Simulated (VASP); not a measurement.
# LiGa (Fd-3m) in VASP: notebook

Runs on LiGa. Level: r2SCAN. Tasks: single point.

All numbers are computed with VASP 6.6.1; they aren't measurements. Logs are shortened: lines on timing, memory, paths and dates and some standing lists are left out, and cuts for length are marked.

## Step 1: The cell of the first run

Symmetry: Fd-3m, No. 227, cubic system. The conventional cell has a = 6.230 Å, b = 6.230 Å, c = 6.230 Å, α = 90.00°, β = 90.00°, γ = 90.00°. Within 3.6 Å of Li (site symmetry -43m) lie 4 Li at 2.70 Å and 10 Ga at 2.70 to 3.12 Å. Ga (site symmetry -43m) has 10 Li at 2.70 to 3.12 Å and 4 Ga at 2.70 Å within 3.6 Å.

## Step 2: Single point, r2SCAN (15.11 Å³/atom)

The input, POSCAR:

```
LiGa
1.0
    0.0000000000      3.1150415902      3.1150415902
    3.1150415902      0.0000000000      3.1150415902
    3.1150415902      3.1150415902      0.0000000000
Li Ga
2 2
Direct
    0.0000000000      0.0000000000      0.0000000000
    0.2500000000      0.2500000000      0.2500000000
    0.5000000000      0.5000000000      0.5000000000
    0.7500000000      0.7500000000      0.7500000000
```

The input, INCAR.step1:

```
PREC     = Accurate       # precision mode
ENCUT    = 520            # plane-wave cutoff, eV
ISMEAR   = 0              # smearing method
SIGMA    = 0.1            # smearing width, eV
LREAL    = False          # projectors in reciprocal space
LASPH    = True           # aspherical terms in the spheres
NELM     = 80             # most SCF steps
NBANDS   = 24             # bands
GGA      = PE             # functional
ALGO     = Normal         # electronic algorithm
EDIFF    = 1E-4           # SCF threshold, eV
LWAVE    = True           # write WAVECAR
LCHARG   = False          # write CHGCAR
```

The input, INCAR.step2:

```
PREC     = Accurate       # precision mode
ENCUT    = 520            # plane-wave cutoff, eV
EDIFF    = 1E-7           # SCF threshold, eV
ISMEAR   = 0              # smearing method
SIGMA    = 0.1            # smearing width, eV
LREAL    = False          # projectors in reciprocal space
LASPH    = True           # aspherical terms in the spheres
NELM     = 80             # most SCF steps
ALGO     = Normal         # electronic algorithm
ISIF     = 2              # what is computed and relaxed
LWAVE    = False          # write WAVECAR
LCHARG   = True           # write CHGCAR
METAGGA  = R2SCAN         # meta-GGA
LMIXTAU  = True         
LELF     = True           # ELF
LVHAR    = True         
NBANDS   = 24             # bands
ISTART   = 1
```

The input, KPOINTS:

```
regular mesh
0
Gamma
  12 12 12
```

Potentials or basis: VASP PAW PBE potentials, release 64 (Li_sv, Ga_d).

The run is started by

```bash
> cat potpaw_PBE.64/Li_sv/POTCAR potpaw_PBE.64/Ga_d/POTCAR > POTCAR
> cp INCAR.step1 INCAR
> mpirun -np 1 vasp_std > vasp.out
> cp INCAR.step2 INCAR
> mpirun -np 1 vasp_std > vasp.out
```

OUTCAR:

```text
PREC = Accurate
   ENCUT = 520
   EDIFF = 1E-7
   ISMEAR = 0
   LREAL = False
   LASPH = True
   NELM = 80
   ISIF = 2
   METAGGA = R2SCAN
   ISTART = 1

 ion  position               nearest neighbor table
   1  0.000  0.000  0.000-   4 2.70   4 2.70   4 2.70   4 2.70
   2  0.250  0.250  0.250-   3 2.70   3 2.70   3 2.70   3 2.70
   3  0.500  0.500  0.500-   2 2.70   2 2.70   2 2.70   2 2.70   4 2.70   4 2.70   4 2.70   4 2.70

   4  0.750  0.750  0.750-   3 2.70   3 2.70   3 2.70   1 2.70   3 2.70   1 2.70   1 2.70   1 2.70

  LATTYP: Found a face centered cubic cell.
 ALAT       =     6.2300831804

  Lattice vectors:

 A1 = (   0.0000000000,   3.1150415902,   3.1150415902)
 A2 = (   3.1150415902,   0.0000000000,   3.1150415902)
 A3 = (   3.1150415902,   3.1150415902,   0.0000000000)

Analysis of symmetry for initial positions (statically):
=====================================================================
 Subroutine PRICEL returns:
 Original cell was already a primitive cell.

 Routine SETGRP: Setting up the symmetry group for a
 face centered cubic supercell.

 Subroutine GETGRP returns: Found 48 space group operations
 (whereof 24 operations were pure point group operations)
 out of a pool of 48 trial point group operations.

The static configuration has the point symmetry T_d .
 The point group associated with its full space group is O_h .

Analysis of symmetry for dynamics (positions and initial velocities):
=====================================================================
 Subroutine PRICEL returns:
 Original cell was already a primitive cell.

 Routine SETGRP: Setting up the symmetry group for a
 face centered cubic supercell.

 Subroutine GETGRP returns: Found 48 space group operations
 (whereof 24 operations were pure point group operations)
 out of a pool of 48 trial point group operations.

The dynamic configuration has the point symmetry T_d .
 The point group associated with its full space group is O_h .

 Subroutine INISYM returns: Found 48 space group operations
 (whereof 24 operations are pure point group operations),
 and found     1 'primitive' translations

----------------------------------------------------------------------------------------

                                     Primitive cell

  volume of cell :      60.4535

  direct lattice vectors                    reciprocal lattice vectors
     0.000000000  3.115041590  3.115041590    -0.160511501  0.160511501  0.160511501
     3.115041590  0.000000000  3.115041590     0.160511501 -0.160511501  0.160511501
     3.115041590  3.115041590  0.000000000     0.160511501  0.160511501 -0.160511501

  length of vectors
     4.405334064  4.405334064  4.405334064     0.278014074  0.278014074  0.278014074

  position of ions in fractional coordinates (direct lattice)
     0.000000000  0.000000000  0.000000000
     0.250000000  0.250000000  0.250000000
     0.500000000  0.500000000  0.500000000
     0.750000000  0.750000000  0.750000000

  ion indices of the primitive-cell ions
   primitive index   ion index
                 1           1
                 2           2
                 3           3
                 4           4

----------------------------------------------------------------------------------------

 KPOINTS: regular mesh

Automatic generation of k-mesh.
 Grid dimensions read from file:
 generate k-points for:   12   12   12

 Generating k-lattice:

  Cartesian coordinates                     Fractional coordinates (reciprocal lattice)
    -0.013375958  0.013375958  0.013375958     0.083333333  0.000000000  0.000000000
     0.013375958 -0.013375958  0.013375958     0.000000000  0.083333333  0.000000000
     0.013375958  0.013375958 -0.013375958     0.000000000  0.000000000  0.083333333

  Length of vectors
     0.023167840  0.023167840  0.023167840

  Shift w.r.t. Gamma in fractional coordinates (k-lattice)
     0.000000000  0.000000000  0.000000000

 Subroutine IBZKPT returns following result:
 ===========================================

 Found     72 irreducible k-points:

 Following reciprocal coordinates:
            Coordinates               Weight
  0.000000  0.000000  0.000000      1.000000
  0.083333  0.000000  0.000000      8.000000
  0.166667  0.000000  0.000000      8.000000
  0.250000  0.000000  0.000000      8.000000
  0.333333  0.000000  0.000000      8.000000
  0.416667  0.000000  0.000000      8.000000
[... 16 lines left out ...]
  0.500000  0.166667  0.000000     24.000000
 -0.416667  0.166667  0.000000     24.000000
 [... further k-points ...]
   k-points           NKPTS =     72   k-points in BZ     NKDIM =     72   number of bands    NBANDS=     24
   number of dos      NEDOS =    301   number of ions     NIONS =      4
   total plane-waves  NPLWV =  46656
   dimension x,y,z NGX =    36 NGY =   36 NGZ =   36
   dimension x,y,z NGXF=    72 NGYF=   72 NGZF=   72
   ions per type =               2   2
   NGX,Y,Z   is equivalent  to a cutoff of  13.59, 13.59, 13.59 a.u.
   NGXF,Y,Z  is equivalent  to a cutoff of  27.17, 27.17, 27.17 a.u.
 SYSTEM =  unknown system
   PREC   = accura    normal or accurate (medium, high low for compatibility)
   ISTART =      1    job   : 0-new  1-cont  2-samecut
   ICHARG =      0    charge: 1-file 2-atom 10-const
   ISPIN  =      1    spin polarized calculation?
   LNONCOLLINEAR =      F non collinear calculations
   LSORBIT =      F    spin-orbit coupling
   LASPH  =      T    aspherical Exc in radial PAW
   ENCUT  =  520.0 eV  38.22 Ry    6.18 a.u.   8.19  8.19  8.19*2*pi/ulx,y,z
   NELM   =     80;   NELMIN=  2; NELMDL=  0     # of ELM steps
   EDIFF  = 0.1E-06   stopping-criterion for ELM
   LREAL  =      F    real-space projection
   EDIFFG = 0.1E-05   stopping-criterion for IOM
   NSW    =      0    number of steps for IOM
   IBRION =     -1    ionic relax: 0-MD 1-quasi-New 2-CG
   NFREE  =      0    steps in history (QN), initial steepest desc. (CG)
   ISIF   =      2    stress and relaxation
   ISYM   =      2    0-nonsym 1-usesym 2-fastsym
   POTIM  = 0.5000    time-step for ionic-motion
   TEBEG  =    0.0;   TEEND  =   0.0 temperature during run
   PSTRESS=    0.0 pullay stress
   NELECT =      32.0000    total number of electrons
   NUPDOWN=      -1.0000    fix difference up-down
   EMIN   =  10.00;   EMAX   =-10.00  energy-range for DOS
   EFERMI =   0.00;   METHOD = LEGACY
   ISMEAR =     0;   SIGMA  =   0.10  broadening in eV -4-tet -1-fermi 0-gaus
   EFERMI_NEDOS =   21; number of points for ismear=-14 and -15
   IALGO  =     38    algorithm
   IMIX   =      4    mixing-type and parameters
     AMIX     =   0.40;   BMIX     =  1.00
     AMIX_MAG =   1.60;   BMIX_MAG =  1.00
  volume/ion in A,a.u.               =      15.11       101.99
  Fermi-wavevector in a.u.,A,eV,Ry     =   1.324294  2.502552 23.861269  1.753754
  Thomas-Fermi vector in A             =   2.453839
   LORBIT       =      0    0 simple, 1 ext, 2 COOP (PROOUT), +10 PAW based schemes
   METAGGA = R2SCAN    functional components
   LHFCALC =     F    Hartree Fock is set to
   AEXX    =    0.0000 exact exchange contribution
   IVDW    =     0    specifies the selected vdW correction
   LEPSILON=     F    determine dielectric tensor
   LRPA    =     F    only Hartree local field effects (RPA)
 non-spin polarized calculation
 Gauss-broadening in eV      SIGMA  =   0.10
  energy-cutoff  :      520.00
  volume of cell :       60.45
 maximum number of plane-waves:      1660
 NGX is ok and might be reduce to    36
   NGX = 17   NGY = 17   NGZ = 17

 number of electron      31.9999998 magnetization

 Free energy of the ion-electron system (eV)
  ---------------------------------------------------
  ext. energy  EPLUGINS =         0.00000000
  ---------------------------------------------------
  free energy    TOTEN  =       -29.16970827 eV

  energy without entropy =      -29.16788226  energy(sigma->0) =      -29.16879527

 E-fermi :   5.4585     XC(G=0): -10.8748

 val. band max:        5.4410675241   @ k =   0.4167   0.0000   0.0000
 cond. band min:       5.4932888695   @ k =   0.4167   0.4167   0.0000
 fundamental gap:      0.0522213454
 Fermi energy:         5.4585175114

 k-point     1 :       0.0000    0.0000    0.0000
  band No.  band energies     occupation
      1     -43.9626      2.00000
      2     -43.9181      2.00000
      3     -10.7508      2.00000
      4     -10.7508      2.00000
      5     -10.7508      2.00000
      6     -10.7307      2.00000
[... 16 lines left out ...]
     23      10.1272      0.00000
     24      11.4675      0.00000

 k-point     2 :       0.0833    0.0000    0.0000
  band No.  band energies     occupation
      1     -43.9620      2.00000
      2     -43.9186      2.00000
      3     -10.7585      2.00000
      4     -10.7585      2.00000
      5     -10.7497      2.00000
      6     -10.7210      2.00000
[... 16 lines left out ...]
     23      10.2549      0.00000
     24      11.6705      0.00000

 k-point     3 :       0.1667    0.0000    0.0000
  band No.  band energies     occupation
      1     -43.9603      2.00000
      2     -43.9202      2.00000
      3     -10.7680      2.00000
      4     -10.7680      2.00000
      5     -10.7470      2.00000
      6     -10.7063      2.00000
[... 16 lines left out ...]
     23      10.5078      0.00000
     24      12.4215      0.00000
[... 514 lines left out ...]
 k-point    23 :       0.5000    0.1667    0.0000
  band No.  band energies     occupation
      1     -43.9497      2.00000
      2     -43.9304      2.00000
      3     -10.7951      2.00000
      4     -10.7772      2.00000
      5     -10.7272      2.00000
      6     -10.6703      2.00000
[... 16 lines left out ...]
     23      14.0653      0.00000
     24      14.8964      0.00000

 k-point    24 :      -0.4167    0.1667    0.0000
  band No.  band energies     occupation
      1     -43.9493      2.00000
      2     -43.9308      2.00000
      3     -10.7936      2.00000
      4     -10.7826      2.00000
      5     -10.7196      2.00000
      6     -10.6718      2.00000
[... 16 lines left out ...]
     23      13.2007      0.00000
     24      16.1396      0.00000

 [... further k-points ...]

------------------------ aborting loop because EDIFF is reached ----------------------------------------

  FORCE on cell =-STRESS in cart. coord.  units (eV):
  Direction    XX          YY          ZZ          XY          YZ          ZX
  --------------------------------------------------------------------------------------
  -------------------------------------------------------------------------------------
  Total       -0.5849756     -0.5849756     -0.5849756     -0.0000000      0.0000000     -0.0000000
  in kB      -15.5033934    -15.5033934    -15.5033934     -0.0000000      0.0000000     -0.0000000
  external PRESSURE =     -15.5033934 kB  Pullay stress =       0.0000000 kB

 VOLUME and BASIS-vectors are now :
 -----------------------------------------------------------------------------
  energy-cutoff  :      520.00
  volume of cell :       60.45
      direct lattice vectors                 reciprocal lattice vectors
     0.000000000  3.115041590  3.115041590    -0.160511501  0.160511501  0.160511501
     3.115041590  0.000000000  3.115041590     0.160511501 -0.160511501  0.160511501
     3.115041590  3.115041590  0.000000000     0.160511501  0.160511501 -0.160511501

 POSITION                                       TOTAL-FORCE (eV/Angst)
 -----------------------------------------------------------------------------------
      0.00000      0.00000      0.00000        -0.000000     -0.000000     -0.000000
      1.55752      1.55752      1.55752        -0.000000     -0.000000     -0.000000
      3.11504      3.11504      3.11504         0.000000      0.000000      0.000000
      4.67256      4.67256      4.67256        -0.000000     -0.000000     -0.000000
 -----------------------------------------------------------------------------------
    total drift:                                0.000000      0.000000      0.000000

  FREE ENERGIE OF THE ION-ELECTRON SYSTEM (eV)
  ---------------------------------------------------
  free  energy   TOTEN  =       -29.1697082730 eV

  energy  without entropy=      -29.1678822592  energy(sigma->0) =      -29.16879527
```

It took 23 min on 1 thread of Oxide Virtual Turin-like, shared host; peak memory 0.24 GiB.

What came out:

| Property | Result |
| --- | --- |
| Free energy | -29.1697 eV |
| Band gap on the k mesh | zero (bands 16 and 17 overlap by 0.36 eV) |

Levels at points of the mesh, in eV from the Fermi level:
```
           k point  band 13  band 14  band 15  band 16  band 17  band 18  band 19  band 20
(0.00, 0.00, 0.00)   -11.07     0.30     0.30     0.30     0.61     0.89     0.89     0.89
(0.50, 0.00, 0.00)    -9.33    -6.72    -1.31    -1.31    -0.06     0.95     0.95     5.56
(0.50, 0.50, 0.00)    -7.71    -7.71    -3.58    -3.58     0.05     0.05     7.71     7.71
```

Caveat: the cutoff is under 1.25 times the usual one of these potentials, so pressure, stress and relaxed cells hold a basis-set (Pulay) error; the PAW data sets were made with another functional, which shifts forces and pressure a little.

## Step 3: Single point, r2SCAN (16.14 Å³/atom)

This run uses another cell than the first one, of 16.14 Å³/atom.

The input, POSCAR:

```
LiGa
1.0
    0.0000000000      3.1840680161      3.1840680161
    3.1840680161      0.0000000000      3.1840680161
    3.1840680161      3.1840680161      0.0000000000
Li Ga
2 2
Direct
    0.0000000000      0.0000000000      0.0000000000
    0.2500000000      0.2500000000      0.2500000000
    0.5000000000      0.5000000000      0.5000000000
    0.7500000000      0.7500000000      0.7500000000
```

The input, INCAR.step1:

```
SYSTEM = LiGa
ALGO     = Normal         ! electronic algorithm
EDIFF    = 1E-4           ! SCF threshold, eV
ENCUT    = 520            ! plane-wave cutoff, eV
GGA      = PE             ! functional
ISMEAR   = 0              ! smearing method
LASPH    = .TRUE.         ! aspherical terms in the spheres
LCHARG   = .FALSE.        ! write CHGCAR
LREAL    = .FALSE.        ! projectors in reciprocal space
LWAVE    = .TRUE.         ! write WAVECAR
NBANDS   = 24             ! bands
NELM     = 80             ! most SCF steps
PREC     = Accurate       ! precision mode
SIGMA    = 0.1            ! smearing width, eV
```

The input, INCAR.step2:

```
SYSTEM = LiGa
ALGO     = Normal         ! electronic algorithm
EDIFF    = 1E-7           ! SCF threshold, eV
ENCUT    = 520            ! plane-wave cutoff, eV
ISIF     = 2              ! what is computed and relaxed
ISMEAR   = 0              ! smearing method
ISTART   = 1            
LASPH    = .TRUE.         ! aspherical terms in the spheres
LCHARG   = .FALSE.        ! write CHGCAR
LMIXTAU  = .TRUE.       
LREAL    = .FALSE.        ! projectors in reciprocal space
LWAVE    = .FALSE.        ! write WAVECAR
METAGGA  = R2SCAN         ! meta-GGA
NBANDS   = 24             ! bands
NELM     = 80             ! most SCF steps
PREC     = Accurate       ! precision mode
SIGMA    = 0.1            ! smearing width, eV
```

The input, KPOINTS:

```
k-points
0
G
  12 12 12
  0 0 0
```

Potentials or basis: VASP PAW PBE potentials, release 64 (Li_sv, Ga_d).

The run is started by

```bash
> cat potpaw_PBE.64/Li_sv/POTCAR potpaw_PBE.64/Ga_d/POTCAR > POTCAR
> cp INCAR.step1 INCAR
> mpirun -np 1 vasp_std > vasp.out
> cp INCAR.step2 INCAR
> mpirun -np 1 vasp_std > vasp.out
```

Wall time 19 min (1 thread of Oxide Virtual Turin-like, shared host); peak memory 0.24 GiB.

Results (log left out):

* Free energy: -29.1012 eV
* Band gap on the k mesh: zero (bands 16 and 17 overlap by 0.59 eV)

Levels at points of the mesh, in eV from the Fermi level:
```csv
k point,band 13,band 14,band 15,band 16,band 17,band 18,band 19,band 20
"(0.00, 0.00, 0.00)",-10.61,0.20,0.37,0.37,0.37,0.97,0.97,0.97
"(0.50, 0.00, 0.00)",-8.96,-6.41,-1.14,-1.14,-0.21,1.06,1.06,5.33
"(0.50, 0.50, 0.00)",-7.41,-7.41,-3.29,-3.29,0.04,0.04,7.41,7.41
```

Caveat: the cutoff is under 1.25 times the usual one of these potentials, so pressure, stress and relaxed cells hold a basis-set (Pulay) error; the PAW data sets were made with another functional, which shifts forces and pressure a little.
